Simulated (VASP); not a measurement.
A run of VASP 6.6.1 is set up as follows.

INCAR

```
SYSTEM = B18AsN17
  ALGO = Fast
  EDIFF = 1E-6
  ENCUT = 520
  GGA = PE
  ISIF = 2
  ISMEAR = -1
  LASPH = .True.
  LCHARG = .True.
  LELF = .True.
  LREAL = Auto
  LVHAR = .True.
  LWAVE = .False.
  NBANDS = 96
  NELM = 100
  PREC = Accurate
  SIGMA = 0.01
```

Contents of KPOINTS:

```
k-points
0
Gamma
  3 3 3
  0 0 0
```

Contents of POSCAR:

```
B18AsN17
1.0
    7.4947200000      0.0000000000      0.0000000000
   -3.7473600000      6.4906179144      0.0000000000
    0.0000000000      0.0000000000      6.6357000000
B As N
18 1 17
Direct
    0.1111111111      0.2222222222      0.2500000000
    0.1111111111      0.5555555556      0.2500000000
    0.1111111111      0.8888888889      0.2500000000
    0.4444444444      0.2222222222      0.2500000000
    0.4444444444      0.5555555556      0.2500000000
    0.4444444444      0.8888888889      0.2500000000
    0.7777777778      0.2222222222      0.2500000000
    0.7777777778      0.5555555556      0.2500000000
    0.7777777778      0.8888888889      0.2500000000
    0.2222222222      0.1111111111      0.7500000000
    0.2222222222      0.4444444444      0.7500000000
    0.2222222222      0.7777777778      0.7500000000
    0.5555555556      0.1111111111      0.7500000000
    0.5555555556      0.4444444444      0.7500000000
    0.5555555556      0.7777777778      0.7500000000
    0.8888888889      0.1111111111      0.7500000000
    0.8888888889      0.4444444444      0.7500000000
    0.8888888889      0.7777777778      0.7500000000
    0.1111111111      0.2222222222      0.7500000000
    0.1111111111      0.5555555556      0.7500000000
    0.1111111111      0.8888888889      0.7500000000
    0.4444444444      0.2222222222      0.7500000000
    0.4444444444      0.5555555556      0.7500000000
    0.4444444444      0.8888888889      0.7500000000
    0.7777777778      0.2222222222      0.7500000000
    0.7777777778      0.5555555556      0.7500000000
    0.7777777778      0.8888888889      0.7500000000
    0.2222222222      0.1111111111      0.2500000000
    0.2222222222      0.4444444444      0.2500000000
    0.2222222222      0.7777777778      0.2500000000
    0.5555555556      0.1111111111      0.2500000000
    0.5555555556      0.4444444444      0.2500000000
    0.5555555556      0.7777777778      0.2500000000
    0.8888888889      0.1111111111      0.2500000000
    0.8888888889      0.4444444444      0.2500000000
    0.8888888889      0.7777777778      0.2500000000
```

Potentials or basis: VASP PAW PBE potentials, release 64 (B, As, N).

The run is started by

```console
$ cat potpaw_PBE.64/B/POTCAR potpaw_PBE.64/As/POTCAR potpaw_PBE.64/N/POTCAR > POTCAR
$ mpirun -np 1 vasp_std > vasp.out
```

(1) Predict the band gap on the k mesh.

(2) Predict the pressure.

(3) What does it give for the largest force?

Answers

(1) 3.38 eV, indirect (least direct gap 3.70 eV).

(2) 28.5 GPa.

(3) 28.374 eV/Å.

Caveat: the pressure on the cell as given is tens of GPa.

The PBE single point behind this (36 atoms in its input) needed 5.1 min of wall time on one MPI rank of AMD EPYC 9R14 (Zen 4). The host was shared, so the time is rough.
